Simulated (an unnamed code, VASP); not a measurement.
# C (Graphite): VASP beside the unnamed code

One calculation is typed for both programs; each brings its own data sets. How far apart do they land? The cell is taken from a series of runs on this material, whose earlier steps may have relaxed, scaled, displaced or heated it; both programs get it as it stands.

Program: the unnamed code. Level of theory: plane waves, with VASP 6.6.1 beside it; PBEsol. Results are calculated unless marked as measured.

## (1) The structure

The structure is hexagonal, space group P6_3/mmc (No. 194). Conventional cell: a = 2.459 Å, b = 2.459 Å, c = 7.278 Å, α = 90.00°, β = 90.00°, γ = 120.00°. Nearest to C lie 3 C at 1.42 Å. Nearest to C lie 3 C at 1.42 Å.

## (2) the unnamed code: zone-centre phonons, PBEsol

The unnamed code runs on its default PAW (the set named soft_2) files.

Second derivatives magnify differences that forces hide, and they need a tight electronic threshold.

Input file input.yaml:

```yaml
crystal:
  lattice:
    - [2.4588630387, 0.0, 0.0]
    - [-1.2294315193, 2.1294378559, 0.0]
    - [0.0, 0.0, 7.2778008114]
  atoms:
    - { symbol: C, position: [0.0, 0.0, 0.75] }
    - { symbol: C, position: [0.0, 0.0, 0.25] }
    - { symbol: C, position: [0.3333333333, 0.6666666667, 0.75] }
    - { symbol: C, position: [0.6666666667, 0.3333333333, 0.25] }
kpoints:
  mp_grid: { grid: [24, 24, 8] }
hamiltonian:
  xc: pbesol
scf:
  occupations: { method: methfessel_paxton, width: 0.2 }
output:
  eigenvalues: true
phonons:
  method: dfpt
basis:
  ecutwfc: 340
```

Run with:

```bash
$ dft run input.yaml --threads 4 --pin off --max-ram 14336MiB --backend cpu --events-out ev --progress --plain --runs-dir out
```

Numbers of over 12 decimals in the logs are rounded to 6 here.

Log:

```text
Warning: basis.ecutwfc = 340 eV is below the records' recommended 420 eV, and the density's cutoff is lower with it unless basis.ecutrho_ratio is high enough to keep the records' density cutoff: compare with a run at a higher cutoff
zone centre: on kpoints.mp_grid the ground state, and the responses unless they are solved on pairs of k-points, stand on 785 of the mesh's 4608 k-points, reduced under 4 symmetry operations, with k and −k counted as one. Each operation leaves every solved displacement unchanged or reverses it
Engine: dft, aarch64-unknown-linux-gnu
Pseudopotentials: kind: paw
Pseudopotential: C, paw, valence charge 4, recommended cutoff 420 eV (normal), C.paw
Functional definition: PBEsol
  exchange = pbesol_x
  correlation = pbesol_c
Crystal: 4 atoms, lattice volume = 38.107 Å³
Basis set: ecut = 340 eV, 561 PW (Γ), exchange–correlation on 30×30×96 points (8 copies of the dense FFT grid, shifted against one another)
Bands: 12, of which v1, the nominal top of the filled ones, is band 8 counted from 1 (7 counted from 0)
Symmetry: 24 space group operations
k-points: 785 of 4608 (irreducible under 4 space group operations, time reversal used)
Non-local potential: C, projectors of the file, l = 0: 2, l = 1: 2, l = 2: 1
PAW form: soft (Blöchl's): semilocal exchange-correlation on the pseudo side does not see the compensation charge
PAW frozen core: C, regenerated for the run's functional, and the local potential with it (the file was generated under x = pbe(κ = 0.804, μ = 0.219515), c = pbe(β = 0.066725))
PAW one-centre angular grid: C, 110 points (default); XC on 64 Gauss nodes
Initial density: superposition of atomic densities (neutral atoms: chi_scale 0, normalization atom), corrected by the library's trained network
Initial wavefunctions: pseudopotential atomic-orbital guess
Functional: x = pbesol(κ = 0.804, μ = 0.123457), c = pbesol(β = 0.046)
SCF iter   1: F=—  HF=-986.616860 eV  |F-HF|=—  |Δ(HF+E_count)|=         —  Δρ=5.28e-3  dr2=3.84e-3  ethr=1.77e-3  ⟨swp⟩=5.0  Hψ=50822  notcnv=0
preconditioner: auto → none  [metal: Δε(μ)=0.001 eV  Ē_g=15.572 eV  σ=0.200 eV  W_gap=0.01  n_scr=4 (ndim 8)  ℏωp=24.1 eV  f_vac=0.075  D(μ)=0.07/eV (n_scr^D=0)  sad-step TF]
SCF iter   2: F=—  HF=-986.617754 eV  |F-HF|=—  |Δ(HF+E_count)|=   8.93e-4  S|Δr|=    0.00e0  Δρ=2.86e-3  dr2=1.26e-3  ethr=2.40e-5  ⟨swp⟩=1.7  Hψ=18399  notcnv=0
SCF iter   3: F=—  HF=-986.618066 eV  |F-HF|=—  |Δ(HF+E_count)|=   3.12e-4  S|Δr|=    0.00e0  Δρ=2.62e-4  dr2=2.06e-5  ethr=7.86e-6  ⟨swp⟩=2.7  Hψ=16162  notcnv=0
SCF iter   4: F=—  HF=-986.618068 eV  |F-HF|=—  |Δ(HF+E_count)|=   2.05e-6  S|Δr|=    0.00e0  Δρ=1.79e-4  dr2=9.91e-6  ethr=1.29e-7  ⟨swp⟩=2.0  Hψ=15695  notcnv=0
SCF iter   5: F=—  HF=-986.618066 eV  |F-HF|=—  |Δ(HF+E_count)|=   2.16e-6  S|Δr|=    0.00e0  Δρ=4.97e-5  dr2=7.53e-7  ethr=6.19e-8  ⟨swp⟩=2.4  Hψ=15560  notcnv=0
SCF iter   6: F=—  HF=-986.618066 eV  |F-HF|=—  |Δ(HF+E_count)|=   3.05e-7  S|Δr|=    0.00e0  Δρ=1.42e-5  dr2=6.01e-8  ethr=4.70e-9  ⟨swp⟩=2.1  Hψ=15532  notcnv=0
SCF iter   7: F=—  HF=-986.618066 eV  |F-HF|=—  |Δ(HF+E_count)|=  9.69e-10  S|Δr|=    0.00e0  Δρ=2.32e-6  dr2=1.32e-9  ethr=3.76e-10  ⟨swp⟩=2.6  Hψ=16291  notcnv=0
SCF iter   8: F=-986.618066 eV  HF=-986.618066 eV  |F-HF|=1.59e-12  |Δ(HF+E_count)|=  2.41e-10  S|Δr|=    0.00e0  Δρ=1.74e-7  dr2=7.39e-12  ethr=1.00e-12  ⟨swp⟩=5.0  Hψ=51375  notcnv=0
SCF 1 converged in 8 iterations: F = -986.618066 eV  dr2 = 7.39e-12
  greatest PAW one-centre occupation: 0.671 electrons in one spin orbital (limit 2), on the C atom at site 1 (counted from 0), in its partial waves of l = 0
DFPT response loops at Γ: preconditioner auto → Kerker (q_TF=auto, 2.361 Å⁻¹) (partly filled bands, converged f_vac=0.066); β = 1.00, the filter's whole step (`scf.mixing.beta` (0.50) is not read by the response loops under this deck's `scf.mixing.preconditioner`; to damp them name `kerker` or `kerker_dos`, under which they read `scf.mixing.beta`, and type it under 1.00, their step now; both keys bind the ground state too); Broyden in place of MSR1
SCF converged after 8 iterations
Stability not checked: this state was not tested for a lower state beside it, because cold or Methfessel-Paxton smearing, or corrected tetrahedra, fill the levels in a way that the test cannot read (fill_not_monotonic; see scf.lower_state_search)
Free energy (F): -986.618066 eV
Harris-Foulkes:  -986.618066 eV  (|F-HF|=1.59e-12)
Internal energy: -986.617739 eV  (E = F + TS)
E sigma→0 (E₀):  -986.617984 eV
Entropy (-TS):   -0.000327 eV (-0.082 meV/atom)
Fermi energy:    6.098160 eV
--- Per-component energies (eV) ---
  E_band       = -48.922994
  E_kinetic    = 363.844934
  E_local      = -701.008074  (includes V_loc(G=0)·N_el)
  E_nonlocal   = 108.527692
  E_hartree    = 221.981791
  E_xc         = -190.568647
  E_vxc        = -236.856578  (∫ρ·V_xc dr)
  E_paw        = -381.570270  (= ΣΔE_a)
  E_vpaw       = -27.394625  (= ΣTr[D̂ρ^β])
  E_aug_tail   = 0.000120  (compensation charges beyond the density's cutoff)
  E_ewald      = -407.909688
  E_core_change = 0.084402  (= ΣΔE_core)
  E_smearing   = -0.000327  (= −TS)
  E_closure    = 0.000000  (closes the sum)
  Σ components = -986.618066   (vs F -986.618066, Δ=0.00e0)
--- Band table (eV; the first three rows and the last of 785) ---
  k-point 0: bands = [... 4 lower, 3.0903, 3.0903, 3.1039, 3.1039, 9.5901, 14.4546, 14.4546, 14.4963]
  k-point 1: bands = [... 4 lower, 3.0907, 3.0907, 3.1037, 3.1037, 9.7372, 14.3571, 14.4556, 14.4556]
  k-point 2: bands = [... 4 lower, 3.1005, 3.1005, 3.1059, 3.1059, 10.1622, 13.5750, 14.4669, 14.4669]
  k-point 784: bands = [... 4 lower, -2.9142, -2.9142, 3.3191, 3.3191, 8.9475, 8.9475, 16.1060, 16.1060]
--- Phonons (Γ-DFPT): 4 representative perturbations + reference, on 785 of 4608 k-points (Σ response iterations 12) ---
  k mesh reduced under 4 symmetry operations, with k and −k counted as one. Each operation leaves every solved displacement unchanged or reverses it
  ASR residual: 1.247e-4 → 0.000e0 eV/Å²; symmetrization residual: 2.337e-7 eV/Å²
  ASR residual per site (eV/Å²): 1.25e-4 1.25e-4 6.85e-5 6.85e-5
  Γ frequencies (cm⁻¹): 0.00 0.00 0.00 25.46 25.46 48.80 870.08 871.57 1581.45 1581.45 1582.88 1582.88
  non-analytic LO–TO correction: not included (Born effective charges unavailable; polar crystals: no LO–TO splitting at Γ)
```

Wall time 21 s (4 threads of Arm Neoverse V2, shared host); peak memory 1.1 GiB.

(Part 1 of 2 ends here.)

[Lines on the potential files, build, host, timing and source positions are cut from VASP's logs without a mark.]

[Logs are printed without paths, hosts, clocks, repeated set-up lines and the standing remarks that a program may print on its own settings, such as how far it seeks lower states.]

[Hosts, paths, dates, database ids (printed as entryN), source tags and the programs' standing remarks are cut or masked in the printed files.]

[VASP runs that did not converge can be left out without a line of their own.]
